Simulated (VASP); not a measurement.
# MnAl6 (Cmcm) in VASP: relaxation of shape and atoms at fixed volume with PBEsol

Aim: the relaxation of shape and atoms at fixed volume of MnAl6 with PBEsol.

Program: VASP 6.6.1. These are calculated values, not measurements. Logs are shortened: lines on timing, memory, paths and dates and some standing lists are left out, and cuts for length are marked.

### 1 The cell of the first run

Symmetry: Cmcm, No. 63, orthorhombic system. Conventional cell: a = 7.722 Å, b = 6.617 Å, c = 9.049 Å, α = 90.00°, β = 90.00°, γ = 90.00°. Within 3.3 Å of Mn (site symmetry m2m) lie 10 Al at 2.48 to 2.70 Å. Within 3.6 Å of Al (site symmetry m) lie 2 Mn at 2.59 to 2.70 Å and 13 Al at 2.83 to 3.52 Å. Al (site symmetry 2) has 2 Mn at 2.64 Å and 11 Al at 2.66 to 3.52 Å within 3.6 Å. Al (site symmetry m) has 1 Mn at 2.48 Å and 10 Al at 2.60 to 3.07 Å within 3.3 Å.

### 2 Relaxation of shape and atoms at fixed volume, PBEsol (16.51 Å³/atom)

Contents of INCAR:

```
ALGO = Fast
EDIFF = 1E-6
EDIFFG = -0.01
ENCUT = 600
GGA = PS
IBRION = 2
ISIF = 4
ISMEAR = 0
LASPH = T
LCHARG = F
LREAL = F
LWAVE = F
NELM = 80
NSW = 50
PREC = Accurate
SIGMA = 0.1
```

Contents of KPOINTS:

```
k-points
0
Gamma
  8 8 4
```

Contents of POSCAR:

```
MnAl6
1.0
    3.8607685169     -3.3086174369      0.0000000000
    3.8607685169      3.3086174369      0.0000000000
    0.0000000000      0.0000000000      9.0494206415
Mn Al
2 12
Direct
    0.4541975019      0.5458024981      0.7500000000
    0.5458024981      0.4541975019      0.2500000000
    0.5990182303      0.0344792082      0.7500000000
    0.4009817697      0.9655207918      0.2500000000
    0.3279427345      0.3279427345      0.0000000000
    0.6720572655      0.6720572655      0.5000000000
    0.6720572655      0.6720572655      0.0000000000
    0.3279427345      0.3279427345      0.5000000000
    0.8600931092      0.1399068908      0.1010957978
    0.1399068908      0.8600931092      0.6010957978
    0.8600931092      0.1399068908      0.3989042022
    0.1399068908      0.8600931092      0.8989042022
    0.0344792082      0.5990182303      0.2500000000
    0.9655207918      0.4009817697      0.7500000000
```

Potentials or basis: VASP PAW PBE potentials, release 64 (Mn_pv, Al).

The run is started by

```console
$ cat potpaw_PBE.64/Mn_pv/POTCAR potpaw_PBE.64/Al/POTCAR > POTCAR
$ mpirun -np 1 vasp_std > vasp.out
```

OUTCAR:

```text
EDIFF = 1E-6
   EDIFFG = -0.01
   ENCUT = 600
   GGA = PS
   IBRION = 2
   ISIF = 4
   ISMEAR = 0
   LASPH = T
   LREAL = F
   NELM = 80
   NSW = 50
   PREC = Accurate

 ion  position               nearest neighbor table
   1  0.454  0.546  0.750-  10 2.48  12 2.48  14 2.59   3 2.59   8 2.64   5 2.64   6 2.64   7 2.64
                            14 2.70   3 2.70
   2  0.546  0.454  0.250-   9 2.48  11 2.48   4 2.59  13 2.59   8 2.64   5 2.64   6 2.64   7 2.64
                            13 2.70   4 2.70
   3  0.599  0.034  0.750-   1 2.59   1 2.70  14 2.83   7 2.91   6 2.91   8 2.94   5 2.94  12 2.95
                            10 2.95  12 3.07  10 3.07
   4  0.401  0.966  0.250-   2 2.59   2 2.70  13 2.83   5 2.91   8 2.91   7 2.94   6 2.94   9 2.95
                            11 2.95   9 3.07  11 3.07
   5  0.328  0.328  0.000-   1 2.64   2 2.64   7 2.66   9 2.85  12 2.85  12 2.88   9 2.88   4 2.91
                            14 2.91  13 2.94   3 2.94
   6  0.672  0.672  0.500-   1 2.64   2 2.64   8 2.66  10 2.85  11 2.85  11 2.88  10 2.88   3 2.91
                            13 2.91   4 2.94  14 2.94
   7  0.672  0.672  0.000-   1 2.64   2 2.64   5 2.66   9 2.85  12 2.85   9 2.88  12 2.88   3 2.91
                            13 2.91   4 2.94  14 2.94
   8  0.328  0.328  0.500-   1 2.64   2 2.64   6 2.66  10 2.85  11 2.85  10 2.88  11 2.88   4 2.91
                            14 2.91  13 2.94   3 2.94
   9  0.860  0.140  0.101-   2 2.48  12 2.60  11 2.69   5 2.85   7 2.85   7 2.88   5 2.88  13 2.95
                             4 2.95  13 3.07   4 3.07
  10  0.140  0.860  0.601-   1 2.48  11 2.60  12 2.69   6 2.85   8 2.85   6 2.88   8 2.88  14 2.95
                             3 2.95  14 3.07   3 3.07
  11  0.860  0.140  0.399-   2 2.48  10 2.60   9 2.69   6 2.85   8 2.85   6 2.88   8 2.88  13 2.95
                             4 2.95  13 3.07   4 3.07
  12  0.140  0.860  0.899-   1 2.48   9 2.60  10 2.69   5 2.85   7 2.85   7 2.88   5 2.88  14 2.95
                             3 2.95  14 3.07   3 3.07
  13  0.034  0.599  0.250-   2 2.59   2 2.70   4 2.83   6 2.91   7 2.91   5 2.94   8 2.94   9 2.95
                            11 2.95   9 3.07  11 3.07
  14  0.966  0.401  0.750-   1 2.59   1 2.70   3 2.83   8 2.91   5 2.91   6 2.94   7 2.94  12 2.95
                            10 2.95  12 3.07  10 3.07

  LATTYP: Found a base centered orthorhombic cell.
 ALAT       =     6.6172348738
 B/A-ratio  =     1.1668827208
 C/A-ratio  =     1.3675531871

  Lattice vectors:

 A1 = (  -3.8607685169,  -3.3086174369,   0.0000000000)
 A2 = (   3.8607685169,  -3.3086174369,   0.0000000000)
 A3 = (   0.0000000000,   0.0000000000,   9.0494206415)

Analysis of symmetry for initial positions (statically):
=====================================================================
 Subroutine PRICEL returns:
 Original cell was already a primitive cell.

 Routine SETGRP: Setting up the symmetry group for a
 base centered orthorhombic supercell.

 Subroutine GETGRP returns: Found  8 space group operations
 (whereof  4 operations were pure point group operations)
[... 161 lines left out ...]
     AMIX     =   0.40;   BMIX     =  1.00
     AMIX_MAG =   1.60;   BMIX_MAG =  1.00
  volume/ion in A,a.u.               =      16.51       111.44
  Fermi-wavevector in a.u.,A,eV,Ry     =   1.055719  1.995020 15.164275  1.114543
  Thomas-Fermi vector in A             =   2.190928
   LORBIT       =      0    0 simple, 1 ext, 2 COOP (PROOUT), +10 PAW based schemes
   GGA     = PS    functional components
   LHFCALC =     F    Hartree Fock is set to
   AEXX    =    0.0000 exact exchange contribution
   IVDW    =     0    specifies the selected vdW correction
   LEPSILON=     F    determine dielectric tensor
   LRPA    =     F    only Hartree local field effects (RPA)
 conjugate gradient relaxation of ions
 non-spin polarized calculation
 RMM-DIIS sequential band-by-band and
 Gauss-broadening in eV      SIGMA  =   0.10
  energy-cutoff  :      600.00
  volume of cell :      231.19
 maximum number of plane-waves:      7774
 NGX is ok and might be reduce to    42
   NGX = 21   NGY = 21   NGZ = 37

--------------------------------------- Ionic step        1  -------------------------------------------

 number of electron      62.0000015 magnetization

 Free energy of the ion-electron system (eV)
  ---------------------------------------------------
  ext. energy  EPLUGINS =         0.00000000
  ---------------------------------------------------
  free energy    TOTEN  =       -70.34820445 eV

  energy without entropy =      -70.32990054  energy(sigma->0) =      -70.33905250

------------------------ aborting loop because EDIFF is reached ----------------------------------------

  FORCE on cell =-STRESS in cart. coord.  units (eV):
  Direction    XX          YY          ZZ          XY          YZ          ZX
  --------------------------------------------------------------------------------------
  -------------------------------------------------------------------------------------
  Total      -12.4931960    -12.3963552    -12.4178029      0.0000000      0.0000000      0.0000000
  in kB      -86.5790960    -85.9079797    -86.0566141      0.0000000      0.0000000      0.0000000
  external PRESSURE =     -86.1812299 kB  Pullay stress =       0.0000000 kB
[... 275 lines left out ...]
--------------------------------------- Ionic step        7  -------------------------------------------

 number of electron      62.0000018 magnetization

 Free energy of the ion-electron system (eV)
  ---------------------------------------------------
  ext. energy  EPLUGINS =         0.00000000
  ---------------------------------------------------
  free energy    TOTEN  =       -70.35165146 eV

  energy without entropy =      -70.33344267  energy(sigma->0) =      -70.34254706

 E-fermi :   7.4348     XC(G=0): -10.4128

 val. band max:        7.4248378782   @ k =  -0.3750   0.1250   0.0000
 cond. band min:       7.4519305422   @ k =   0.5000   0.3750   0.5000
 fundamental gap:      0.0270926640
 Fermi energy:         7.4347741269

 k-point     1 :       0.0000    0.0000    0.0000
  band No.  band energies     occupation
      1     -39.8379      2.00000
      2     -39.8379      2.00000
      3     -39.8205      2.00000
      4     -39.8204      2.00000
      5     -39.8045      2.00000
      6     -39.8042      2.00000
[... 997 lines left out ...]
     38       9.0300      0.00000
     39       9.2799      0.00000

 [... further k-points ...]

------------------------ aborting loop because EDIFF is reached ----------------------------------------

  FORCE on cell =-STRESS in cart. coord.  units (eV):
  Direction    XX          YY          ZZ          XY          YZ          ZX
  --------------------------------------------------------------------------------------
  -------------------------------------------------------------------------------------
  Total      -12.2651932    -12.1663779    -12.1191576      0.0000000      0.0000000      0.0000000
  in kB      -84.9990136    -84.3142140    -83.9869724      0.0000000      0.0000000      0.0000000
  external PRESSURE =     -84.4334000 kB  Pullay stress =       0.0000000 kB
[... 29 lines left out ...]
  FREE ENERGIE OF THE ION-ELECTRON SYSTEM (eV)
  ---------------------------------------------------
  free  energy   TOTEN  =       -70.3516514563 eV

  energy  without entropy=      -70.3334426719  energy(sigma->0) =      -70.34254706

 reached required accuracy - stopping structural energy minimisation
```

CONTCAR:

```text
MnAl6
   1.00000000000000
     3.8597988563394154   -3.3076978221265092    0.0000000000000000
     3.8597988563394154    3.3076978221265092   -0.0000000000000000
     0.0000000000000000    0.0000000000000000    9.0542106169692946
  Mn              Al
     2    12
Direct
     0.4523160331968623    0.5476839668031378    0.7500000000000000
     0.5476839668031378    0.4523160331968623    0.2500000000000000
[... 16 lines left out ...]
  0.00000000E+00  0.00000000E+00  0.00000000E+00
  0.00000000E+00  0.00000000E+00  0.00000000E+00
  0.00000000E+00  0.00000000E+00  0.00000000E+00
  0.00000000E+00  0.00000000E+00  0.00000000E+00
  0.00000000E+00  0.00000000E+00  0.00000000E+00
  0.00000000E+00  0.00000000E+00  0.00000000E+00
  0.00000000E+00  0.00000000E+00  0.00000000E+00
  0.00000000E+00  0.00000000E+00  0.00000000E+00
  0.00000000E+00  0.00000000E+00  0.00000000E+00
  0.00000000E+00  0.00000000E+00  0.00000000E+00
  0.00000000E+00  0.00000000E+00  0.00000000E+00
```

Wall time 64 min (1 thread of Oxide Virtual Turin-like, shared host); peak memory 0.71 GiB.

What came out:

```yaml
Free_energy: -70.3517 eV
Energy_gained_by_relaxing: 0.2 meV/atom
Ionic_steps: 7
Pressure_after_relaxing: -8.4 GPa
Largest_force_after_relaxing: 0.005 eV/Å
Band_gap_on_the_k_mesh: zero (bands 31 and 32 overlap by 1.14 eV)
```

Forces in eV/Å, atoms in the order of the input:
```
Mn   0.000  0.005  0.000
Mn   0.000 -0.005  0.000
Al  -0.001 -0.003  0.000
Al   0.001  0.003  0.000
Al   0.001  0.000  0.000
Al  -0.001  0.000  0.000
Al  -0.001  0.000  0.000
Al   0.001  0.000  0.000
Al   0.000 -0.002  0.001
Al   0.000  0.002  0.001
Al   0.000 -0.002 -0.001
Al   0.000  0.002 -0.001
Al  -0.001  0.003  0.000
Al   0.001 -0.003  0.000
```

Step by step:
```tsv
step	energy change (eV)	largest force (eV/Å)	pressure (GPa)	volume (Å³)
1	0.0000	0.0731	-8.62	231.19
2	-0.0016	0.0416	-8.53	231.19
3	-0.0018	0.0380	-8.52	231.19
4	-0.0023	0.0305	-8.51	231.19
5	-0.0031	0.0235	-8.47	231.19
6	-0.0031	0.0294	-8.46	231.19
7	-0.0034	0.0053	-8.44	231.19
```

Final structure:
```yaml
crystal:
  lattice:
    - [3.85980, -3.30770, 0.00000]
    - [3.85980, 3.30770, 0.00000]
    - [0.00000, 0.00000, 9.05421]
  atoms:
    - { symbol: Mn, position: [0.45232, 0.54768, 0.75000] }
    - { symbol: Mn, position: [0.54768, 0.45232, 0.25000] }
    - { symbol: Al, position: [0.59573, 0.03703, 0.75000] }
    - { symbol: Al, position: [0.40427, 0.96297, 0.25000] }
    - { symbol: Al, position: [0.32847, 0.32847, 0.00000] }
    - { symbol: Al, position: [0.67153, 0.67153, 0.50000] }
    - { symbol: Al, position: [0.67153, 0.67153, 0.00000] }
    - { symbol: Al, position: [0.32847, 0.32847, 0.50000] }
    - { symbol: Al, position: [0.86091, 0.13909, 0.10172] }
    - { symbol: Al, position: [0.13909, 0.86091, 0.60172] }
    - { symbol: Al, position: [0.86091, 0.13909, 0.39828] }
    - { symbol: Al, position: [0.13909, 0.86091, 0.89828] }
    - { symbol: Al, position: [0.03703, 0.59573, 0.25000] }
    - { symbol: Al, position: [0.96297, 0.40427, 0.75000] }
```

Levels at points of the mesh, in eV from the Fermi level:
```tsv
k point	band 28	band 29	band 30	band 31	band 32	band 33	band 34	band 35
(0.00, 0.00, 0.00)	-1.05	-0.82	-0.78	-0.39	-0.03	0.41	0.79	0.98
(0.50, 0.00, 0.00)	-1.00	-0.82	-0.70	-0.13	0.16	0.40	0.47	0.69
(0.50, 0.50, 0.00)	-0.44	-0.43	-0.41	0.04	0.19	0.24	0.98	1.70
(0.00, 0.00, 0.50)	-1.17	-0.68	-0.68	-0.60	-0.60	0.71	0.71	0.99
(0.50, 0.00, 0.50)	-1.02	-0.57	-0.57	0.39	0.39	0.95	0.95	1.18
(0.50, 0.50, 0.50)	-0.46	-0.37	-0.37	-0.02	-0.02	2.95	2.95	2.95
```

Caveat: the PAW data sets were made with another functional, which shifts forces and pressure a little; the run has no spin polarisation. Spin polarisation is off, so any magnetic state and its effect on volume and gap are missing.

The gap in the log of VASP goes by the Fermi energy; the results here count the filled bands.